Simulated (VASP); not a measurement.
# Cr2C (P-3m1) in VASP: single point with PBEsol

Aim: the single point of Cr2C with PBEsol.

All numbers are computed with VASP 6.6.1; they aren't measurements. Logs are shortened: lines on timing, memory, paths and dates and some standing lists are left out, and cuts for length are marked.

## Step 1: The cell of the first run

It takes space group P-3m1 (No. 164, trigonal). The conventional cell has a = 2.816 Å, b = 2.816 Å, c = 4.231 Å, α = 90.00°, β = 90.00°, γ = 120.00°. Cr (site symmetry 3m) has 3 C at 1.95 Å and 6 Cr at 2.65 to 2.69 Å within 2.7 Å. C (site symmetry -3m) has 6 Cr at 1.95 Å within 2.6 Å.

## Step 2: Single point, PBEsol, collinear spin, antiferromagnetic start

INCAR reads:

```
SYSTEM = Cr2C
  PREC = Accurate
  ENCUT = 600
  EDIFF = 1E-6
  ISMEAR = 0
  SIGMA = 0.1
  LREAL = .FALSE.
  LASPH = .TRUE.
  NELM = 200
  ALGO = Normal
  ISIF = 2
  LWAVE = .FALSE.
  LCHARG = .FALSE.
  ISPIN = 2
  MAGMOM = 2.1 -2.1 0
  LORBIT = 11
  LMAXMIX = 4
  GGA = PS
  NBANDS = 25
  GGA_COMPAT = .FALSE.
```

KPOINTS reads:

```
regular mesh
0
G
  6 6 3
  0 0 0
```

POSCAR reads:

```
Cr2C
1.0
    2.8155400000      0.0000000000      0.0000000000
   -1.4077700000      2.4383300000      0.0000000000
    0.0000000000      0.0000000000      4.2309200000
Cr C
2 1
Direct
    0.6666666667      0.3333333333      0.2467100000
    0.3333333333      0.6666666667      0.7532900000
    0.0000000000      0.0000000000      0.5000000000
```

Potentials or basis: VASP PAW PBE potentials, release 64 (Cr_pv, C).

Command:

```
$ cat potpaw_PBE.64/Cr_pv/POTCAR potpaw_PBE.64/C/POTCAR > POTCAR
$ mpirun -np 1 vasp_std > vasp.out
```

OUTCAR:

```text
SYSTEM = Cr2C
   PREC = Accurate
   ENCUT = 600
   EDIFF = 1E-6
   ISMEAR = 0
   LREAL = .FALSE.
   LASPH = .TRUE.
   NELM = 200
   ISIF = 2
   ISPIN = 2
   LORBIT = 11
   GGA = PS

 ion  position               nearest neighbor table
   1  0.667  0.333  0.247-   3 1.95   3 1.95   3 1.95   2 2.65   2 2.65   2 2.65   2 2.69   2 2.69
                             2 2.69
   2  0.333  0.667  0.753-   3 1.95   3 1.95   3 1.95   1 2.65   1 2.65   1 2.65   1 2.69   1 2.69
                             1 2.69
   3  0.000  0.000  0.500-   1 1.95   2 1.95   1 1.95   2 1.95   1 1.95   2 1.95

  LATTYP: Found a hexagonal cell.
 ALAT       =     2.8155400000
 C/A-ratio  =     1.5027028563

  Lattice vectors:

 A1 = (   2.8155400000,   0.0000000000,   0.0000000000)
 A2 = (  -1.4077700000,   2.4383300000,   0.0000000000)
 A3 = (   0.0000000000,   0.0000000000,   4.2309200000)

Analysis of symmetry for initial positions (statically):
=====================================================================
 Subroutine PRICEL returns:
 Original cell was already a primitive cell.

 Routine SETGRP: Setting up the symmetry group for a
 hexagonal supercell.

 Subroutine GETGRP returns: Found 12 space group operations
 (whereof 12 operations were pure point group operations)
 out of a pool of 24 trial point group operations.

The static configuration has the point symmetry D_3d.

Analysis of symmetry for dynamics (positions and initial velocities):
=====================================================================
 Subroutine PRICEL returns:
 Original cell was already a primitive cell.

 Routine SETGRP: Setting up the symmetry group for a
 hexagonal supercell.

 Subroutine GETGRP returns: Found 12 space group operations
 (whereof 12 operations were pure point group operations)
 out of a pool of 24 trial point group operations.

The dynamic configuration has the point symmetry D_3d.

Analysis of structural, dynamic, and magnetic symmetry:
=====================================================================
 Subroutine PRICEL returns:
 Original cell was already a primitive cell.

 Routine SETGRP: Setting up the symmetry group for a
 hexagonal supercell.

 Subroutine GETGRP returns: Found 12 space group operations
 (whereof 12 operations were pure point group operations)
 out of a pool of 24 trial point group operations.

The overall configuration has the point symmetry D_3d.

 Subroutine INISYM returns: Found 12 space group operations
 (whereof 12 operations are pure point group operations),
 and found     1 'primitive' translations

----------------------------------------------------------------------------------------

                                     Primitive cell

  volume of cell :      29.0462

  direct lattice vectors                    reciprocal lattice vectors
     2.815540000  0.000000000  0.000000000     0.355171654  0.205058380  0.000000000
    -1.407770000  2.438330000  0.000000000     0.000000000  0.410116760  0.000000000
     0.000000000  0.000000000  4.230920000     0.000000000  0.000000000  0.236355214

  length of vectors
     2.815540000  2.815540723  4.230920000     0.410116866  0.410116760  0.236355214

  position of ions in fractional coordinates (direct lattice)
     0.666666667  0.333333333  0.246710000
     0.333333333  0.666666667  0.753290000
     0.000000000  0.000000000  0.500000000

  ion indices of the primitive-cell ions
   primitive index   ion index
                 1           1
                 2           2
                 3           3

----------------------------------------------------------------------------------------

 KPOINTS: regular mesh

Automatic generation of k-mesh.
 Grid dimensions read from file:
 generate k-points for:    6    6    3

 Generating k-lattice:

  Cartesian coordinates                     Fractional coordinates (reciprocal lattice)
     0.059195276  0.034176397  0.000000000     0.166666667  0.000000000  0.000000000
     0.000000000  0.068352793  0.000000000     0.000000000  0.166666667  0.000000000
     0.000000000  0.000000000  0.078785071     0.000000000  0.000000000  0.333333333

  Length of vectors
     0.068352811  0.068352793  0.078785071

  Shift w.r.t. Gamma in fractional coordinates (k-lattice)
     0.000000000  0.000000000  0.000000000

 Subroutine IBZKPT returns following result:
 ===========================================

 Found     17 irreducible k-points:

 Following reciprocal coordinates:
            Coordinates               Weight
  0.000000  0.000000  0.000000      1.000000
  0.166667 -0.000000  0.000000      6.000000
  0.333333  0.000000  0.000000      6.000000
  0.500000  0.000000  0.000000      3.000000
  0.166667  0.166667  0.000000      6.000000
  0.333333  0.166667  0.000000     12.000000
[... 9 lines left out ...]
 -0.166667  0.500000  0.333333     12.000000
  0.333333  0.333333  0.333333      4.000000
   k-points           NKPTS =     17   k-points in BZ     NKDIM =     17   number of bands    NBANDS=     25
   number of dos      NEDOS =    301   number of ions     NIONS =      3
   total plane-waves  NPLWV =  20736
   dimension x,y,z NGX =    24 NGY =   24 NGZ =   36
   dimension x,y,z NGXF=    48 NGYF=   48 NGZF=   72
   ions per type =               2   1
   NGX,Y,Z   is equivalent  to a cutoff of  14.17, 14.17, 14.15 a.u.
   NGXF,Y,Z  is equivalent  to a cutoff of  28.34, 28.34, 28.29 a.u.
 SYSTEM =  Cr2C
   PREC   = accura    normal or accurate (medium, high low for compatibility)
   ISTART =      0    job   : 0-new  1-cont  2-samecut
   ICHARG =      2    charge: 1-file 2-atom 10-const
   ISPIN  =      2    spin polarized calculation?
   LNONCOLLINEAR =      F non collinear calculations
   LSORBIT =      F    spin-orbit coupling
   LASPH  =      T    aspherical Exc in radial PAW
   ENCUT  =  600.0 eV  44.10 Ry    6.64 a.u.   5.62  5.62  8.45*2*pi/ulx,y,z
   NELM   =    200;   NELMIN=  2; NELMDL= -5     # of ELM steps
   EDIFF  = 0.1E-05   stopping-criterion for ELM
   LREAL  =      F    real-space projection
   EDIFFG = 0.1E-04   stopping-criterion for IOM
   NSW    =      0    number of steps for IOM
   IBRION =     -1    ionic relax: 0-MD 1-quasi-New 2-CG
   NFREE  =      0    steps in history (QN), initial steepest desc. (CG)
   ISIF   =      2    stress and relaxation
   ISYM   =      2    0-nonsym 1-usesym 2-fastsym
   POTIM  = 0.5000    time-step for ionic-motion
   TEBEG  =    0.0;   TEEND  =   0.0 temperature during run
   PSTRESS=    0.0 pullay stress
   NELECT =      28.0000    total number of electrons
   NUPDOWN=      -1.0000    fix difference up-down
   EMIN   =  10.00;   EMAX   =-10.00  energy-range for DOS
   EFERMI =   0.00;   METHOD = LEGACY
   ISMEAR =     0;   SIGMA  =   0.10  broadening in eV -4-tet -1-fermi 0-gaus
   EFERMI_NEDOS =   21; number of points for ismear=-14 and -15
   IALGO  =     38    algorithm
   IMIX   =      4    mixing-type and parameters
     AMIX     =   0.40;   BMIX     =  1.00
     AMIX_MAG =   1.60;   BMIX_MAG =  1.00
  volume/ion in A,a.u.               =       9.68        65.34
  Fermi-wavevector in a.u.,A,eV,Ry     =   1.617203  3.056070 35.583932  2.615345
  Thomas-Fermi vector in A             =   2.711666
   LORBIT       =     11    0 simple, 1 ext, 2 COOP (PROOUT), +10 PAW based schemes
   GGA     = PS    functional components
   LHFCALC =     F    Hartree Fock is set to
   AEXX    =    0.0000 exact exchange contribution
   IVDW    =     0    specifies the selected vdW correction
   LEPSILON=     F    determine dielectric tensor
   LRPA    =     F    only Hartree local field effects (RPA)
 spin polarized calculation
 Gauss-broadening in eV      SIGMA  =   0.10
  energy-cutoff  :      600.00
  volume of cell :       29.05
 maximum number of plane-waves:       995
 NGX is ok and might be reduce to    24
   NGX = 11   NGY = 11   NGZ = 17

 number of electron      27.9999992 magnetization       0.0000000

 number of electron      27.9999992 magnetization      -0.0000000

 Free energy of the ion-electron system (eV)
  ---------------------------------------------------
  ext. energy  EPLUGINS =         0.00000000
  ---------------------------------------------------
  free energy    TOTEN  =       -30.42326451 eV

  energy without entropy =      -30.39954108  energy(sigma->0) =      -30.41140280

 E-fermi :  10.5771     XC(G=0): -13.6702

 val. band max:       10.5443372132   @ k =   0.3333   0.1667   0.3333
 cond. band min:      10.5987131634   @ k =   0.3333   0.0000   0.3333
 fundamental gap:      0.0543759502
 Fermi energy:        10.5771304904

 spin component 1

 k-point     1 :       0.0000    0.0000    0.0000
  band No.  band energies     occupation
      1     -33.0083      1.00000
      2     -32.6295      1.00000
      3     -32.6295      1.00000
      4     -32.5388      1.00000
      5     -32.5388      1.00000
      6     -32.4215      1.00000
[... 17 lines left out ...]
     24      21.6166      0.00000
     25      23.0769      0.00000
[... 424 lines left out ...]
      2     -32.8917      1.00000
      3     -32.8550      1.00000
      4     -32.7451      1.00000
      5     -32.5524      1.00000
      6     -32.5520      1.00000
[... 17 lines left out ...]
     24      17.8427      0.00000
     25      21.1497      0.00000
 Fermi energy:        10.5771304904

 spin component 2

 k-point     1 :       0.0000    0.0000    0.0000
  band No.  band energies     occupation
      1     -33.0083      1.00000
      2     -32.6295      1.00000
      3     -32.6295      1.00000
      4     -32.5388      1.00000
      5     -32.5388      1.00000
      6     -32.4215      1.00000
[... 17 lines left out ...]
     24      21.6166      0.00000
     25      23.0769      0.00000
[... 425 lines left out ...]
      3     -32.8550      1.00000
      4     -32.7451      1.00000
      5     -32.5524      1.00000
      6     -32.5520      1.00000
[... 17 lines left out ...]
     24      17.8427      0.00000
     25      21.1497      0.00000

------------------------ aborting loop because EDIFF is reached ----------------------------------------

  FORCE on cell =-STRESS in cart. coord.  units (eV):
  Direction    XX          YY          ZZ          XY          YZ          ZX
  --------------------------------------------------------------------------------------
  -------------------------------------------------------------------------------------
  Total       -0.9381082     -0.9381088     -0.7225081      0.0000000      0.0000000      0.0000000
  in kB      -51.7457283    -51.7457637    -39.8533007      0.0000000      0.0000000      0.0000000
  external PRESSURE =     -47.7815976 kB  Pullay stress =       0.0000000 kB

 VOLUME and BASIS-vectors are now :
 -----------------------------------------------------------------------------
  energy-cutoff  :      600.00
  volume of cell :       29.05
      direct lattice vectors                 reciprocal lattice vectors
     2.815540000  0.000000000  0.000000000     0.355171654  0.205058380  0.000000000
    -1.407770000  2.438330000  0.000000000     0.000000000  0.410116760  0.000000000
     0.000000000  0.000000000  4.230920000     0.000000000  0.000000000  0.236355214

 POSITION                                       TOTAL-FORCE (eV/Angst)
 -----------------------------------------------------------------------------------
      1.40777      0.81278      1.04381         0.000000     -0.000000      0.097053
     -0.00000      1.62555      3.18711        -0.000000      0.000000     -0.097053
      0.00000      0.00000      2.11546         0.000000      0.000000      0.000000
 -----------------------------------------------------------------------------------
    total drift:                                0.000000      0.000000     -0.000000

  FREE ENERGIE OF THE ION-ELECTRON SYSTEM (eV)
  ---------------------------------------------------
  free  energy   TOTEN  =       -30.4232645104 eV

  energy  without entropy=      -30.3995410835  energy(sigma->0) =      -30.41140280

 total charge

# of ion       s       p       d       tot
------------------------------------------
    1        0.371   6.447   4.328  11.146
    2        0.371   6.447   4.328  11.146
    3        0.905   1.580   0.000   2.484
--------------------------------------------------
tot          1.646  14.473   8.656  24.775

 magnetization (x)

# of ion       s       p       d       tot
------------------------------------------
    1        0.000   0.000   0.001   0.001
    2       -0.000  -0.000  -0.001  -0.001
    3        0.000   0.000   0.000   0.000
--------------------------------------------------
tot          0.000   0.000   0.000   0.000
```

Run time: 45 s. Hardware: 1 thread of Intel Xeon (Emerald Rapids), shared host; peak memory 0.17 GiB.

Results:

```yaml
Free_energy: -30.4233 eV
Pressure: -4.8 GPa
Largest_force: 0.097 eV/Å
Band_gap_on_the_k_mesh: zero (filled and empty bands overlap)
Net_moment: 0.00 μB per cell
Valence_electrons_inside_the_program's_atomic_spheres: Cr 11.15; C 2.48
```

Forces in eV/Å, atoms in the order of the input:
```
Cr   0.000  0.000  0.097
Cr   0.000  0.000 -0.097
C    0.000  0.000  0.000
```

Caveat: the k points lie up to 0.50 Å⁻¹ apart, too coarse for converged energies and pressures of a metal; an empty level that is flat over the whole mesh can mark a ghost state of the potentials, or a narrow d or f band; the moments typed at the start vanished in this run; the PAW data sets were made with another functional, which shifts forces and pressure a little.

The gap in the log of VASP goes by the Fermi energy; the results here count the filled bands.